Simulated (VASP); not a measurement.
# Li3Au (Fm-3m) in VASP: a series of runs, part 2 of 2

VASP 6.6.1. Earlier steps stand in the parts before.

**4. Electric field gradients, PBEsol (volume scaled by 1.06)**

INCAR reads:

```
SYSTEM = Li3Au
PREC = Accurate ; ENCUT = 520
EDIFF = 1E-8 ; ISMEAR = -1
SIGMA = 0.03 ; LREAL = .FALSE.
LASPH = .TRUE. ; NELM = 60
ALGO = Normal ; ISIF = 2
LWAVE = .FALSE. ; LCHARG = .FALSE.
GGA = PS ; LEFG = .TRUE.
NBANDS = 18
```

KPOINTS reads:

```
Automatic mesh
0
G
  10 10 10
  0 0 0
```

POSCAR reads:

```
Li3Au
1.0
    0.0000000000      3.2128000034      3.2128000034
    3.2128000034      0.0000000000      3.2128000034
    3.2128000034      3.2128000034      0.0000000000
Li Au
3 1
Direct
    0.2500000000      0.2500000000      0.2500000000
    0.7500000000      0.7500000000      0.7500000000
    0.5000000000      0.5000000000      0.5000000000
    0.0000000000      0.0000000000      0.0000000000
```

Potentials or basis: VASP PAW PBE potentials, release 64 (Li_sv, Au).

Run with:

```sh
cat potpaw_PBE.64/Li_sv/POTCAR potpaw_PBE.64/Au/POTCAR > POTCAR
mpirun -np 1 vasp_std > vasp.out
```

OUTCAR:

```text
SYSTEM = Li3Au
   PREC = Accurate
   ENCUT = 520
   EDIFF = 1E-8
   ISMEAR = -1
   LREAL = .FALSE.
   LASPH = .TRUE.
   NELM = 60
   ISIF = 2
   GGA = PS

 ion  position               nearest neighbor table
   1  0.250  0.250  0.250-   4 2.78   4 2.78   4 2.78   4 2.78
   2  0.750  0.750  0.750-   4 2.78   4 2.78   4 2.78   4 2.78
   3  0.500  0.500  0.500-
   4  0.000  0.000  0.000-   2 2.78   2 2.78   2 2.78   1 2.78   2 2.78   1 2.78   1 2.78   1 2.78

  LATTYP: Found a face centered cubic cell.
 ALAT       =     6.4256000068

  Lattice vectors:

 A1 = (   0.0000000000,   3.2128000034,   3.2128000034)
 A2 = (   3.2128000034,   0.0000000000,   3.2128000034)
 A3 = (   3.2128000034,   3.2128000034,   0.0000000000)

Analysis of symmetry for initial positions (statically):
=====================================================================
 Subroutine PRICEL returns:
 Original cell was already a primitive cell.

 Routine SETGRP: Setting up the symmetry group for a
 face centered cubic supercell.

 Subroutine GETGRP returns: Found 48 space group operations
 (whereof 48 operations were pure point group operations)
 out of a pool of 48 trial point group operations.

The static configuration has the point symmetry O_h .

Analysis of symmetry for dynamics (positions and initial velocities):
=====================================================================
 Subroutine PRICEL returns:
 Original cell was already a primitive cell.

 Routine SETGRP: Setting up the symmetry group for a
 face centered cubic supercell.

 Subroutine GETGRP returns: Found 48 space group operations
 (whereof 48 operations were pure point group operations)
 out of a pool of 48 trial point group operations.

The dynamic configuration has the point symmetry O_h .

 Subroutine INISYM returns: Found 48 space group operations
 (whereof 48 operations are pure point group operations),
 and found     1 'primitive' translations

----------------------------------------------------------------------------------------

                                     Primitive cell

  volume of cell :      66.3256

  direct lattice vectors                    reciprocal lattice vectors
     0.000000000  3.212800003  3.212800003    -0.155627490  0.155627490  0.155627490
     3.212800003  0.000000000  3.212800003     0.155627490 -0.155627490  0.155627490
     3.212800003  3.212800003  0.000000000     0.155627490  0.155627490 -0.155627490

  length of vectors
     4.543585338  4.543585338  4.543585338     0.269554720  0.269554720  0.269554720

  position of ions in fractional coordinates (direct lattice)
     0.250000000  0.250000000  0.250000000
     0.750000000  0.750000000  0.750000000
     0.500000000  0.500000000  0.500000000
     0.000000000  0.000000000  0.000000000

  ion indices of the primitive-cell ions
   primitive index   ion index
                 1           1
                 2           2
                 3           3
                 4           4

----------------------------------------------------------------------------------------
[... 82 lines left out ...]
   NUPDOWN=      -1.0000    fix difference up-down
   EMIN   =  10.00;   EMAX   =-10.00  energy-range for DOS
   EFERMI =   0.00;   METHOD = LEGACY
   ISMEAR =    -1;   SIGMA  =   0.03  broadening in eV -4-tet -1-fermi 0-gaus
   EFERMI_NEDOS =   21; number of points for ismear=-14 and -15
   IALGO  =     38    algorithm
   IMIX   =      4    mixing-type and parameters
     AMIX     =   0.40;   BMIX     =  1.00
     AMIX_MAG =   1.60;   BMIX_MAG =  1.00
  volume/ion in A,a.u.               =      16.58       111.90
  Fermi-wavevector in a.u.,A,eV,Ry     =   1.097803  2.074547 16.397357  1.205172
  Thomas-Fermi vector in A             =   2.234170
   LORBIT       =      0    0 simple, 1 ext, 2 COOP (PROOUT), +10 PAW based schemes
   GGA     = PS    functional components
   LHFCALC =     F    Hartree Fock is set to
   AEXX    =    0.0000 exact exchange contribution
   IVDW    =     0    specifies the selected vdW correction
   LEPSILON=     F    determine dielectric tensor
   LRPA    =     F    only Hartree local field effects (RPA)
 non-spin polarized calculation
  energy-cutoff  :      520.00
  volume of cell :       66.33
 maximum number of plane-waves:      1816
 NGX is ok and might be reduce to    36
   NGX = 17   NGY = 17   NGZ = 17

 number of electron      19.9999980 magnetization

 Free energy of the ion-electron system (eV)
  ---------------------------------------------------
  ext. energy  EPLUGINS =         0.00000000
  ---------------------------------------------------
  free energy    TOTEN  =       -11.24326534 eV

  energy without entropy =      -11.24048024  energy(sigma->0) =      -11.24187279

 E-fermi :   3.1700     XC(G=0):  -8.9577

 val. band max:        3.1447392077   @ k =  -0.4000   0.5000   0.1000
 cond. band min:       3.1783054473   @ k =   0.5000   0.4000   0.0000
 fundamental gap:      0.0335662395
 Fermi energy:         3.1700127831

 k-point     1 :       0.0000    0.0000    0.0000
  band No.  band energies     occupation
      1     -42.7083      2.00000
      2     -42.1194      2.00000
      3     -42.1086      2.00000
      4      -2.6127      2.00000
      5      -1.1411      2.00000
      6      -1.1411      2.00000
[... 481 lines left out ...]
      5      -1.1283      2.00000
      6      -0.9121      2.00000
[... 10 lines left out ...]
     17      13.5512      0.00000
     18      14.5030      0.00000

 [... further k-points ...]
[... 5 lines left out ...]
  --------------------------------------------------------------------------------------
  -------------------------------------------------------------------------------------
  Total       -1.2778312     -1.2778312     -1.2778312     -0.0000000     -0.0000000      0.0000000
  in kB      -30.8676108    -30.8676108    -30.8676108     -0.0000000     -0.0000000      0.0000000
  external PRESSURE =     -30.8676108 kB  Pullay stress =       0.0000000 kB

 VOLUME and BASIS-vectors are now :
 -----------------------------------------------------------------------------
  energy-cutoff  :      520.00
  volume of cell :       66.33
      direct lattice vectors                 reciprocal lattice vectors
     0.000000000  3.212800003  3.212800003    -0.155627490  0.155627490  0.155627490
     3.212800003  0.000000000  3.212800003     0.155627490 -0.155627490  0.155627490
     3.212800003  3.212800003  0.000000000     0.155627490  0.155627490 -0.155627490

 POSITION                                       TOTAL-FORCE (eV/Angst)
 -----------------------------------------------------------------------------------
      1.60640      1.60640      1.60640        -0.000000     -0.000000     -0.000000
      4.81920      4.81920      4.81920         0.000000      0.000000      0.000000
      3.21280      3.21280      3.21280        -0.000000     -0.000000     -0.000000
      0.00000      0.00000      0.00000        -0.000000     -0.000000     -0.000000
 -----------------------------------------------------------------------------------
    total drift:                               -0.000000      0.000000      0.000000

  FREE ENERGIE OF THE ION-ELECTRON SYSTEM (eV)
  ---------------------------------------------------
  free  energy   TOTEN  =       -11.2432653413 eV

  energy  without entropy=      -11.2404802437  energy(sigma->0) =      -11.24187279

 Electric field gradients (V/A^2)
---------------------------------------------------------------------
 ion       V_xx      V_yy      V_zz      V_xy      V_xz      V_yz
---------------------------------------------------------------------
   1       0.000    -0.000     0.000    -0.002    -0.002    -0.002
   2       0.000    -0.000     0.000    -0.002    -0.002    -0.002
   3      -0.000     0.000     0.000    -0.002    -0.002    -0.002
   4       0.000    -0.000    -0.000    -0.000    -0.000    -0.000
---------------------------------------------------------------------

 Electric field gradients after diagonalization (V/A^2)
 (convention: |V_zz| > |V_xx| > |V_yy|)
----------------------------------------------------------------------
 ion       V_xx      V_yy      V_zz     asymmetry (V_yy - V_xx)/ V_zz
----------------------------------------------------------------------
   1       0.002     0.002    -0.005       0.000
   2       0.002     0.002    -0.005       0.000
   3       0.002     0.002    -0.005       0.000
   4       0.000     0.000    -0.000       0.000
----------------------------------------------------------------------

           NMR quadrupolar parameters

 Cq : quadrupolar parameter    Cq=e*Q*V_zz/h
 eta: asymmetry parameters     (V_yy - V_xx)/ V_zz
 Q  : nuclear electric quadrupole moment in mb (millibarn)
----------------------------------------------------------------------
 ion       Cq(MHz)       eta       Q (mb)
----------------------------------------------------------------------
   1      -0.000       0.000       1.000
   2      -0.000       0.000       1.000
   3      -0.000       0.000       1.000
   4      -0.000       0.000       1.000
----------------------------------------------------------------------
```

stdout:

```text
POSCAR found type information on POSCAR LiAu
 POSCAR found :  2 types and       4 ions
 scaLAPACK will be used
 -----------------------------------------------------------------------------
|                                                                             |
|                                                                             |
|     You enforced a specific xc type in the INCAR file but a different       |
|     I HOPE YOU KNOW WHAT YOU ARE DOING!                                     |
|                                                                             |
 -----------------------------------------------------------------------------

 LDA part: xc-table for (Slater+PW92), standard interpolation
 POSCAR, INCAR and KPOINTS ok, starting setup
 FFT: planning ... GRIDC
 FFT: planning ... GRID_SOFT
 FFT: planning ... GRID
 WAVECAR not read
 entering main loop
ion   1

ion   2

ion   3

ion   4
```

Wall time 55 s (1 thread of Intel Xeon Platinum 8259CL at 2.50GHz (Skylake/Cascade Lake), shared host); peak memory 0.22 GiB.

What came out:

```
Free energy            : -11.2433 eV
Band gap on the k mesh : zero (band 10 reaches 7.04 eV, above the bottom of band 11 at 2.53 eV)
```

Levels at points of the mesh, in eV from the Fermi level:
```tsv
k point	band 6	band 7	band 8	band 9	band 10	band 11	band 12	band 13	band 14	band 15
(0.00, 0.00, 0.00)	-4.31	-4.31	-3.98	-3.98	3.87	3.87	3.87	5.57	5.57	5.57
(0.50, 0.00, 0.00)	-4.28	-3.89	-3.89	-3.52	-2.01	2.91	2.91	4.29	4.29	6.22
(0.50, 0.50, 0.00)	-3.89	-3.89	-3.85	-3.09	-1.31	0.11	0.11	3.54	5.90	10.39
```

Caveat: the cutoff is under 1.25 times the usual one of these potentials, so pressure, stress and relaxed cells hold a basis-set (Pulay) error; without QUAD_EFG the Cq values of the log hold for a quadrupole moment of 1 mb, not for the nuclei; the PAW data sets were made with another functional, which shifts forces and pressure a little; spin-orbit coupling is left out, which moves the levels of the heavy elements.
